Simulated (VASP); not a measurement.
# Vibrations of GeS: a test of the settings, part 3 of 3

Aim: test the modes of GeS against the numerical settings. The starting structure is a measured crystal structure from the Crystallography Open Database.

VASP 6.6.1.

Results so far: reference B2g (3) 315.7 cm⁻¹; a 2×3×3 mesh B2g (3) 309.0 cm⁻¹.

**4. Modes with a cutoff of 310 eV**

Level of this step: LDA; plane waves and PAW (Ge_d, S) (VASP).

Against step 2 the input has ENCUT = 310.

The input, INCAR:

```
SYSTEM = GeS
PREC = Accurate
ENCUT = 310
EDIFF = 1E-08
NELM = 100
ISMEAR = 0
SIGMA = 0.03
LREAL = .FALSE.
ALGO = Normal
GGA = CA
NBANDS = 49
LORBIT = 11
LWAVE = .FALSE.
LCHARG = .FALSE.
KPAR = 8
IBRION = 6
NFREE = 2
POTIM = 0.015
NSW = 1
ISIF = 2
```

The input, POSCAR:

```
GeS
1.0
   10.2061293804      0.0000000000      0.0000000000
    0.0000000000      3.6434559565      0.0000000000
    0.0000000000      0.0000000000      4.0833482785
Ge S
4 4
Direct
    0.8809857728      0.7500000000      0.8833899348
    0.6190142272      0.2500000000      0.3833899348
    0.3809857728      0.7500000000      0.6166100652
    0.1190142272      0.2500000000      0.1166100652
    0.1472581965      0.7500000000      0.5048824455
    0.3527418035      0.2500000000      0.0048824455
    0.6472581965      0.7500000000      0.9951175545
    0.8527418035      0.2500000000      0.4951175545
```

The input, KPOINTS:

```
Automatic mesh
0
Gamma
2 6 6
0 0 0
```

PAW data sets: Ge_d and S (LDA family, release 64).

Command:

```console
$ mpirun -np 8 vasp_std
```

Output:

```text
[banner, memory and clock lines left out]
running    8 mpi-ranks, on    1 nodes
[...]
[... a notice as in an earlier step ...]

 LDA part: xc-table for (Slater(with rela. corr.)+CA(PZ))
 , standard interpolation
 POSCAR, INCAR and KPOINTS ok, starting setup
[...]
entering main loop
       N       E                     dE             d eps       ncg     rms          rms(c)
DAV:   1     0.751677994526E+03    0.75168E+03   -0.27533E+04  3850   0.280E+03
DAV:   2     0.100451514763E+03   -0.65123E+03   -0.62472E+03  3136   0.754E+02
DAV:   3    -0.332912240757E+02   -0.13374E+03   -0.12871E+03  3739   0.192E+02
DAV:   4    -0.423267023154E+02   -0.90355E+01   -0.89285E+01  3726   0.565E+01
[...]
DAV:  13    -0.418466133030E+02    0.49986E-07   -0.18757E-06  3977   0.804E-03    0.164E-03
DAV:  14    -0.418466133035E+02   -0.49840E-09   -0.34461E-07  3681   0.407E-03    0.156E-03
DAV:  15    -0.418466132955E+02    0.80490E-08   -0.48264E-08  3045   0.142E-03
   1 F= -.41846613E+02 E0= -.41846613E+02  d E =-.319898E-25
[... from here on, the cycles between the ionic steps are left out ...]
   2 F= -.41845967E+02 E0= -.41845967E+02  d E =-.105766E-26
   3 F= -.41845939E+02 E0= -.41845939E+02  d E =-.258466E-22
   4 F= -.41846235E+02 E0= -.41846235E+02  d E =-.152805E-25
   5 F= -.41846235E+02 E0= -.41846235E+02  d E =-.102075E-24
   6 F= -.41846029E+02 E0= -.41846029E+02  d E =-.272585E-24
   7 F= -.41845890E+02 E0= -.41845890E+02  d E =-.791626E-26
   8 F= -.41845882E+02 E0= -.41845882E+02  d E =-.516622E-26
   9 F= -.41845926E+02 E0= -.41845926E+02  d E =-.396481E-23
  10 F= -.41846056E+02 E0= -.41846056E+02  d E =-.160255E-24
  11 F= -.41846056E+02 E0= -.41846056E+02  d E =-.107701E-25
  12 F= -.41845912E+02 E0= -.41845912E+02  d E =-.360794E-23
  13 F= -.41845860E+02 E0= -.41845860E+02  d E =-.461353E-27
 Finite differences progress:
  Degree of freedom:   6/  6
  Displacement:        2/  2
  Total:              12/ 12
```

Run time: 87 s. Hardware: 8 MPI ranks of Intel Xeon 6975P-C (Granite Rapids), shared host; peak memory 2.8 GiB; 9.7 min of CPU time.

Parts of OUTCAR (step 4):

```text
  Total       -0.2843679     -0.1967146     -0.1559573      0.0000000      0.0000000     -0.0128734
  in kB       -3.0005447     -2.0756597     -1.6456041      0.0000000      0.0000000     -0.1358358
  external PRESSURE =      -2.2406028 kB  Pullay stress =       0.0000000 kB

 POSITION                                       TOTAL-FORCE (eV/Angst)
 -----------------------------------------------------------------------------------
      8.99145      2.73259      3.60719         0.004395      0.000000      0.004051
      6.31774      0.91086      1.56551         0.002702      0.000000      0.004039
      3.88839      2.73259      2.51783         0.005967      0.000000     -0.005504
      1.21467      0.91086      0.47616        -0.013250      0.000000     -0.073386
      1.50294      2.73259      2.04661         0.010059      0.000000      0.099599
      3.60013      0.91086      0.01994        -0.004771      0.000000     -0.019176
      6.60600      2.73259      4.06341        -0.002051      0.000000     -0.002615
      8.70319      0.91086      2.02174        -0.003051      0.000000     -0.007009
 -----------------------------------------------------------------------------------
    total drift:                               -0.000041      0.000000     -0.000152

  FREE ENERGIE OF THE ION-ELECTRON SYSTEM (eV)
  ---------------------------------------------------
  free  energy   TOTEN  =       -41.8458597281 eV

  energy  without entropy=      -41.8458597281  energy(sigma->0) =      -41.84585973

[... 1 part as in an earlier step ...]

[... 2 further parts left out ...]
[key lines of the parts left out:]
E-fermi :   5.9591
```

With a cutoff of 310 eV the compared modes are at the top B2g (3) 315.8, Ag (4) 266.2 cm⁻¹, at the bottom Ag (1) 57.3, B3g (1) 56.9 cm⁻¹, with 15 more of the listed ones between; the largest shift among the levels compared is +1.8 cm⁻¹, in Ag (1), from the reference.

**5. Modes with a 4×8×6 mesh**

Against step 2 the input has a 4×8×6 mesh.

Changes to INCAR since step 4:

```diff
@@ -2,3 +2,3 @@
 PREC = Accurate
-ENCUT = 310
+ENCUT = 450
 EDIFF = 1E-08
```

POSCAR is that of step 4.

The input, KPOINTS:

```
Automatic mesh
0
Gamma
4 8 6
0 0 0
```

Command:

```console
$ mpirun -np 8 vasp_std
```

Output:

```text
[... set-up lines as in an earlier step ...]
 entering main loop
       N       E                     dE             d eps       ncg     rms          rms(c)
DAV:   1     0.894669077415E+03    0.89467E+03   -0.33659E+04  7379   0.342E+03
DAV:   2     0.136869358138E+03   -0.75780E+03   -0.72461E+03  5888   0.927E+02
DAV:   3    -0.287627810412E+02   -0.16563E+03   -0.15794E+03  6804   0.224E+02
DAV:   4    -0.421748933161E+02   -0.13412E+02   -0.13158E+02  7116   0.697E+01
[...]
DAV:  13    -0.418928720395E+02    0.80836E-08   -0.23646E-06  7633   0.945E-03    0.175E-03
DAV:  14    -0.418928720254E+02    0.14079E-07   -0.37121E-07  7162   0.455E-03    0.168E-03
DAV:  15    -0.418928720160E+02    0.94769E-08   -0.70339E-08  6090   0.169E-03
   1 F= -.41892872E+02 E0= -.41892872E+02  d E =-.150522E-25
[... from here on, the cycles between the ionic steps are left out ...]
   2 F= -.41892553E+02 E0= -.41892553E+02  d E =-.102143E-26
   3 F= -.41891876E+02 E0= -.41891876E+02  d E =-.163482E-22
   4 F= -.41892488E+02 E0= -.41892488E+02  d E =-.637910E-25
   5 F= -.41892488E+02 E0= -.41892488E+02  d E =-.101307E-25
   6 F= -.41892507E+02 E0= -.41892507E+02  d E =-.581521E-25
   7 F= -.41891941E+02 E0= -.41891941E+02  d E =-.214662E-25
   8 F= -.41891878E+02 E0= -.41891878E+02  d E =-.935039E-28
   9 F= -.41892420E+02 E0= -.41892420E+02  d E =-.387365E-22
  10 F= -.41892310E+02 E0= -.41892310E+02  d E =-.211331E-25
  11 F= -.41892310E+02 E0= -.41892310E+02  d E =-.471221E-25
  12 F= -.41892531E+02 E0= -.41892531E+02  d E =-.293523E-24
  13 F= -.41891744E+02 E0= -.41891744E+02  d E =-.478200E-26
 Finite differences progress:
  Degree of freedom:   6/  6
  Displacement:        2/  2
  Total:              12/ 12
```

Elapsed: 5.9 min, on 8 MPI ranks; peak memory 6.2 GiB.

From OUTCAR (step 5):

```text
  Total       -0.2209031     -0.0511073      0.0648673      0.0000000      0.0000000     -0.0128980
  in kB       -2.3308876     -0.5392653      0.6844555      0.0000000      0.0000000     -0.1360952
  external PRESSURE =      -0.7285658 kB  Pullay stress =       0.0000000 kB

 POSITION                                       TOTAL-FORCE (eV/Angst)
 -----------------------------------------------------------------------------------
      8.99145      2.73259      3.60719         0.025539      0.000000      0.018189
      6.31774      0.91086      1.56551        -0.019341      0.000000      0.017920
      3.88839      2.73259      2.51783         0.027389      0.000000     -0.019970
      1.21467      0.91086      0.47616        -0.034756      0.000000     -0.087882
      1.50294      2.73259      2.04661        -0.006119      0.000000      0.125009
      3.60013      0.91086      0.01994         0.011505      0.000000      0.004842
      6.60600      2.73259      4.06341        -0.018028      0.000000     -0.026798
      8.70319      0.91086      2.02174         0.013811      0.000000     -0.031309
 -----------------------------------------------------------------------------------
    total drift:                                0.000046      0.000000     -0.000092

  FREE ENERGIE OF THE ION-ELECTRON SYSTEM (eV)
  ---------------------------------------------------
  free  energy   TOTEN  =       -41.8917442600 eV

  energy  without entropy=      -41.8917442600  energy(sigma->0) =      -41.89174426

[... 1 part as in an earlier step ...]

[... 2 further parts left out ...]
[key lines of the parts left out:]
E-fermi :   5.9486
```

With a 4×8×6 mesh the compared modes are at the top B2g (3) 314.1, Ag (4) 269.3 cm⁻¹, at the bottom B3g (1) 57.3, Ag (1) 55.3 cm⁻¹, with 15 more of the listed ones between; the largest shift among the levels compared is +5.4 cm⁻¹, in B1u (1), from the reference.

**6. Comparison**

```
               run  B2g (3)  Ag (4)  B1u (3)  B1g (2)  Au (1)  B2g (1)  B3g (1)  Ag (1)  core minutes
         reference    315.7   266.2    251.1    248.2    85.5     82.0     57.9    55.5          25.1
      a 2×3×3 mesh    309.0   268.2    246.9    248.7    83.3     76.7     57.0    55.8           6.4
a cutoff of 310 eV    315.8   266.2    251.3    248.3    84.5     83.1     56.9    57.3          11.6
      a 4×8×6 mesh    314.1   269.3    255.2    249.1    85.6     83.3     57.3    55.3          47.5
```

Modes are in cm⁻¹, degenerate ones as one, matched between runs by symmetry and order. A number in brackets counts the listed modes of one symmetry from the lowest. The symmetry labels come from an automatic analysis and can be wrong where levels nearly coincide. Levels within 1 cm⁻¹ of another in the first run are left out, since their labels are uncertain. Between the highest four and the lowest four, 11 more are left out. Core minutes are wall time times ranks of the run shown, on a shared host.

**7. Outcome**

* B2g (3), reference: 315.7 cm⁻¹
* Ag (1), reference: 55.5 cm⁻¹
* B2g (3), a 2×3×3 mesh: 309.0 cm⁻¹
* Ag (1), a 2×3×3 mesh: 55.8 cm⁻¹
* B2g (3), a cutoff of 310 eV: 315.8 cm⁻¹
* Ag (1), a cutoff of 310 eV: 57.3 cm⁻¹
* B2g (3), a 4×8×6 mesh: 314.1 cm⁻¹
* Ag (1), a 4×8×6 mesh: 55.3 cm⁻¹

The largest change comes with a 2×3×3 mesh: -13.2 cm⁻¹ in B2u. On finer settings the modes change by up to +5.4 cm⁻¹ in B1u (1) with a 4×8×6 mesh, not denser along every axis. So the reference isn't converged for B1u (1). Other changes move the modes by more: -13.2 cm⁻¹ in B2u with a 2×3×3 mesh. The frequencies are harmonic, and the splitting of polar modes by their long-range field is left out. Further runs on this material are not shown.

[Lines on the potential files, build, host, timing and source positions are cut from VASP's logs without a mark.]

[Logs are printed without paths, hosts, clocks, repeated set-up lines and the standing remarks that a program may print on its own settings, such as how far it seeks lower states.]

[Hosts, paths, dates, database ids (printed as entryN), source tags and the programs' standing remarks are cut or masked in the printed files.]
